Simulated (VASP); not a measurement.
# MnFeSi₄: DFT+U ground state

MnFeSi₄, P4/mmm (no. 123), 6 atoms in the cell. R2SCAN, DFT+U; PAW potentials Fe, Mn_pv, Si (PBE set).

Hubbard U (eV): Fe shell d, U 3, Mn shell d, U 3; LDAUTYPE: 2; Starting moments (muB): 4, -5, 0, 0, 0, 0.

## Input

INCAR:
```
SYSTEM = MnFeSi4
PREC = Accurate
ENCUT = 700
EDIFF = 1E-6
NELM = 200
ALGO = Normal
ISMEAR = 0
SIGMA = 0.05
LREAL = .FALSE.
LASPH = .TRUE.
LMAXMIX = 4
LORBIT = 11
LWAVE = .FALSE.
LCHARG = .FALSE.
METAGGA = R2SCAN
LMIXTAU = .TRUE.
ISPIN = 2
MAGMOM = 4 -5 0 0 0 0
ISIF = 2
AMIX = 0.2
BMIX = 1E-4
AMIX_MAG = 0.8
BMIX_MAG = 1E-4
LDAU = .TRUE.
LDAUTYPE = 2
LDAUL = 2 2 -1
LDAUU = 3 3 0
LDAUJ = 0 0 0
LDAUPRINT = 1
```

KPOINTS:
```
Automatic mesh
0
Gamma
  12 12 4
  0 0 0
```

POSCAR:
```
MnFeSi4
1.0
    2.7294700000      0.0000000000      0.0000000000
    0.0000000000      2.7294700000      0.0000000000
    0.0000000000      0.0000000000     10.2854930000
Fe Mn Si
1 1 4
Direct
    0.0000000000      0.0000000000      0.0000000000
    0.0000000000      0.0000000000      0.5000000000
    0.5000000000      0.5000000000      0.6354740000
    0.5000000000      0.5000000000      0.1356610000
    0.5000000000      0.5000000000      0.8643390000
    0.5000000000      0.5000000000      0.3645260000
```

Commands:
```
cat potpaw_PBE.64/Fe/POTCAR potpaw_PBE.64/Mn_pv/POTCAR potpaw_PBE.64/Si/POTCAR > POTCAR
mpirun -np 4 vasp_std > vasp.out
```

## Result

- Gap (eV): 0.00
- Largest site moment (muB): 2.83

The moments started antiparallel.

Limits: One set of starting moments was run, so another spin state or magnetic order may lie lower.

VASP 6.6.1 took 405 s on 4 cores (Intel Xeon 6975P-C (Granite Rapids)), a shared host.
